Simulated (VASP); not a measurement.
# Si11CO24 (a cell with a defect) in VASP: notebook, part 2 of 2

VASP 6.6.1. Earlier steps stand in the parts before.

## 3. Single point, PBE

INCAR reads:

```
ALGO = Normal
EDIFF = 1E-6
ENCUT = 520
GGA = PE
GGA_COMPAT = F
ISIF = 2
ISMEAR = -1
LASPH = T
LCHARG = F
LREAL = Auto
LWAVE = F
NBANDS = 120
NELM = 120
PREC = Accurate
SIGMA = 0.01
```

KPOINTS reads:

```
Automatic mesh
0
Gamma
  1 1 1
  0.25 0.25 0.25
```

POSCAR reads:

```
Si11CO24
1.0
   -2.5092378800      4.3461275100      5.5095130900
    5.0184757700      0.0000000000      5.5095130900
    5.0184757700      8.6922550100      0.0000000000
Si O C
11 24 1
Direct
    0.4163761408      0.9404970549      0.0204506584
    0.9001129028      0.4276627693      0.3149643955
    0.0075564291      0.0056125921      0.2568146361
    0.5003451162      0.5024331387      0.0046741763
    0.1121145660      0.5792099054      0.4686419016
    0.5980557691      0.0771720334      0.1944493732
    0.4111327477      0.8961257720      0.5254869570
    0.9166248496      0.4128311618      0.8008966312
   -0.0056387699     -0.0074569506      0.7456635220
    0.0721088709      0.5757046888      0.9770088781
    0.5781007586      0.0893473085      0.6824051622
    0.0391531882      0.4531200491      0.4000533229
    0.5742964523      0.9953302471      0.0712282020
    0.0626144851      0.8104155185      0.3848030671
    0.5451980533      0.3167623754      0.1429082794
    0.1947416125      0.0167070706      0.1142357052
    0.6653532885      0.5142779792      0.3821841527
    0.3512061570      0.4946940389      0.4475273940
    0.8225307278      0.9970636694      0.2091617655
    0.4685050927      0.7032499841      0.0490497399
    0.9481444120      0.1965603096      0.3210728905
    0.4483329312     -0.0015737228      0.3505818317
    0.9463183511      0.5600735184      0.1467632458
    0.0187384401      0.4299358791      0.9144125259
    0.5482660872      0.9647622774      0.5881595144
    0.0200743283      0.8020514843      0.8833086439
    0.5373219563      0.3278058361      0.6117511949
    0.1837047790     -0.0268897820      0.6065998435
    0.6799108176      0.4883005622      0.8578330463
    0.3047481019      0.5018956635      0.9677917472
    0.8034066027      1.0112964541      0.6939426687
    0.4522696400      0.6546883032      0.5638695127
    0.9721283341      0.1857523464      0.7962189555
    0.4315266125      0.0481795738      0.8470098695
    0.9947636606      0.5526781032      0.6402513893
    0.5018848894      0.4972350508      0.5008978268
```

Potentials or basis: VASP PAW PBE potentials, release 64 (Si, O, C).

Command:

```sh
cat potpaw_PBE.64/Si/POTCAR potpaw_PBE.64/O/POTCAR potpaw_PBE.64/C/POTCAR > POTCAR
mpirun -np 1 vasp_std > vasp.out
```

OUTCAR:

```text
EDIFF = 1E-6
   ENCUT = 520
   GGA = PE
   ISIF = 2
   ISMEAR = -1
   LASPH = T
   LREAL = Auto
   NELM = 120
   PREC = Accurate

 ion  position               nearest neighbor table
   1  0.416  0.940  0.020-  16 1.63  20 1.63  13 1.63  34 1.63   6 3.10  11 3.12
   2  0.900  0.428  0.315-  23 1.63  21 1.63  12 1.63  17 1.65  10 3.13
   3  0.008  0.006  0.257-  14 1.63  16 1.63  19 1.63  21 1.63
   4  0.500  0.502  0.005-  30 1.62  20 1.63  29 1.63  15 1.64   8 3.09   6 3.10
   5  0.112  0.579  0.469-  35 1.62  14 1.62  12 1.63  18 1.65   8 3.14
   6  0.598  0.077  0.194-  19 1.63  13 1.63  22 1.63  15 1.64   1 3.10   4 3.10   7 3.14
   7  0.411  0.896  0.525-  28 1.62  22 1.63  25 1.64  32 1.66   6 3.14
   8  0.917  0.413  0.801-  33 1.62  24 1.62  35 1.63  29 1.63   4 3.09  10 3.11   5 3.14
   9  0.994  0.993  0.746-  31 1.62  28 1.62  33 1.63  26 1.63
  10  0.072  0.576  0.977-  30 1.62  24 1.62  26 1.62  23 1.63   8 3.11   2 3.13
  11  0.578  0.089  0.682-  31 1.62  25 1.63  34 1.64  27 1.64   1 3.12
  12  0.039  0.453  0.400-   5 1.63   2 1.63
  13  0.574  0.995  0.071-   6 1.63   1 1.63
  14  0.063  0.810  0.385-   5 1.62   3 1.63
  15  0.545  0.317  0.143-   4 1.64   6 1.64
  16  0.195  0.017  0.114-   1 1.63   3 1.63
  17  0.665  0.514  0.382-  36 1.39   2 1.65
[... 16 lines left out ...]
  34  0.432  0.048  0.847-   1 1.63  11 1.64
  35  0.995  0.553  0.640-   5 1.62   8 1.63
  36  0.502  0.497  0.501-  17 1.39  27 1.39  18 1.40  32 1.41

  LATTYP: Found a base centered monoclinic cell.
 ALAT       =    12.1080154062
 B/A-ratio  =     0.7178926287
 C/A-ratio  =     0.8289510050
 COS(beta)  =    -0.4144755031

  Lattice vectors:

 A1 = (   2.5092378800,  -4.3461275100,  -5.5095130900)
 A2 = (  -5.0184757700,   0.0000000000,  -5.5095130900)
 A3 = (   5.0184757700,   8.6922550100,   0.0000000000)

Analysis of symmetry for initial positions (statically):
=====================================================================
 Subroutine PRICEL returns:
 Original cell was already a primitive cell.

 Routine SETGRP: Setting up the symmetry group for a
 base centered monoclinic supercell.

 Subroutine GETGRP returns: Found  1 space group operations
[... 188 lines left out ...]
   AEXX    =    0.0000 exact exchange contribution
   IVDW    =     0    specifies the selected vdW correction
   LEPSILON=     F    determine dielectric tensor
   LRPA    =     F    only Hartree local field effects (RPA)
 non-spin polarized calculation
  energy-cutoff  :      520.00
  volume of cell :      480.67
 maximum number of plane-waves:     12926
 NGX is ok and might be reduce to    56
   NGX = 27   NGY = 27   NGZ = 37

 number of electron     191.9999997 magnetization

 Free energy of the ion-electron system (eV)
  ---------------------------------------------------
  ext. energy  EPLUGINS =         0.00000000
  ---------------------------------------------------
  free energy    TOTEN  =      -281.74512795 eV

  energy without entropy =     -281.74512795  energy(sigma->0) =     -281.74512795

 E-fermi :   0.9119     XC(G=0):  -8.8217

 val. band max:        0.6171627646   @ k =   0.2500   0.2500   0.2500
 cond. band min:       6.6064704007   @ k =   0.2500   0.2500   0.2500
 fundamental gap:      5.9893076360
 Fermi energy:         0.9119489977

 k-point     1 :       0.2500    0.2500    0.2500
  band No.  band energies     occupation
      1     -20.7469      2.00000
      2     -18.5800      2.00000
      3     -18.3202      2.00000
      4     -18.2427      2.00000
      5     -18.1204      2.00000
      6     -18.0866      2.00000
[... 100 lines left out ...]
    107       9.3985      0.00000
    108       9.5892      0.00000
 [bands above 108 left out]

------------------------ aborting loop because EDIFF is reached ----------------------------------------

  FORCE on cell =-STRESS in cart. coord.  units (eV):
  Direction    XX          YY          ZZ          XY          YZ          ZX
  --------------------------------------------------------------------------------------
  -------------------------------------------------------------------------------------
  Total       -6.5384759     -5.1865526     -7.8758349      1.1122169      0.7418151     -1.4697473
  in kB      -21.7941333    -17.2878848    -26.2518358      3.7072558      2.4726276     -4.8989808
  external PRESSURE =     -21.7779513 kB  Pullay stress =       0.0000000 kB

 VOLUME and BASIS-vectors are now :
 -----------------------------------------------------------------------------
  energy-cutoff  :      520.00
  volume of cell :      480.67
      direct lattice vectors                 reciprocal lattice vectors
    -2.509237880  4.346127510  5.509513090    -0.099631845  0.057522473  0.090752121
     5.018475770  0.000000000  5.509513090     0.099631845 -0.057522473  0.090752121
     5.018475770  8.692255010  0.000000000     0.049815923  0.086283709 -0.045376061

 POSITION                                       TOTAL-FORCE (eV/Angst)
 -----------------------------------------------------------------------------------
      3.77771      1.98739      7.47571         0.010262     -0.008752     -0.002515
      1.46826      6.64976      7.31540         0.013906     -0.005112     -0.002139
      1.29802      2.26514      0.07255         0.000391      0.006314      0.003889
      1.28942      2.21519      5.52482         0.014629     -0.002103     -0.002925
      4.97730      4.56082      3.80886        -0.010111     -0.011651      0.008487
     -0.13754      4.28943      3.72018        -0.014765      0.004627      0.000356
[... 28 lines left out ...]
      3.49059      9.88860      8.52565        -0.006186      0.006461     -0.002879
      3.74976      6.53519      5.50466         0.000593      0.003262     -0.001646
 -----------------------------------------------------------------------------------
    total drift:                               -0.020900      0.017737      0.005335

  FREE ENERGIE OF THE ION-ELECTRON SYSTEM (eV)
  ---------------------------------------------------
  free  energy   TOTEN  =      -281.7451279467 eV

  energy  without entropy=     -281.7451279467  energy(sigma->0) =     -281.74512795
```

Run time: 4.2 min. Hardware: 1 thread of Intel Xeon 8259CL, shared host; peak memory 0.5 GiB.

Results:

| Item | Value |
| --- | --- |
| Free energy | -281.7451 eV |
| Pressure | -2.2 GPa |
| Largest force | 0.102 eV/Å |
| Band gap on the k mesh | 5.99 eV |

Forces on the atoms (eV/Å):
```
Si   0.010 -0.009 -0.003
Si   0.014 -0.005 -0.002
Si   0.000  0.006  0.004
Si   0.015 -0.002 -0.003
Si  -0.010 -0.012  0.008
Si  -0.015  0.005  0.000
Si   0.001  0.000 -0.014
Si  -0.011  0.005 -0.004
Si   0.000  0.006 -0.005
Si   0.014  0.007  0.000
Si   0.008 -0.006  0.018
O    0.008 -0.006  0.003
O    0.006 -0.004 -0.004
O   -0.009 -0.004 -0.005
O   -0.007 -0.004  0.001
O    0.000  0.011 -0.010
O   -0.072  0.005  0.067
O    0.032 -0.069 -0.062
O    0.010  0.009  0.005
O   -0.007 -0.013  0.003
O    0.002 -0.008  0.001
O   -0.011  0.002  0.008
O   -0.013  0.002  0.005
O    0.004 -0.013 -0.003
O    0.005 -0.009 -0.007
O   -0.012 -0.004  0.004
O   -0.046  0.068 -0.061
O   -0.003  0.013 -0.002
O   -0.003  0.007  0.003
O    0.011  0.006  0.004
O    0.009  0.006  0.005
O    0.082  0.009  0.053
O    0.005 -0.013 -0.002
O   -0.013  0.002  0.000
O   -0.006  0.006 -0.003
C    0.001  0.003 -0.002
```

Caveat: the k points lie up to 0.92 Å⁻¹ apart.
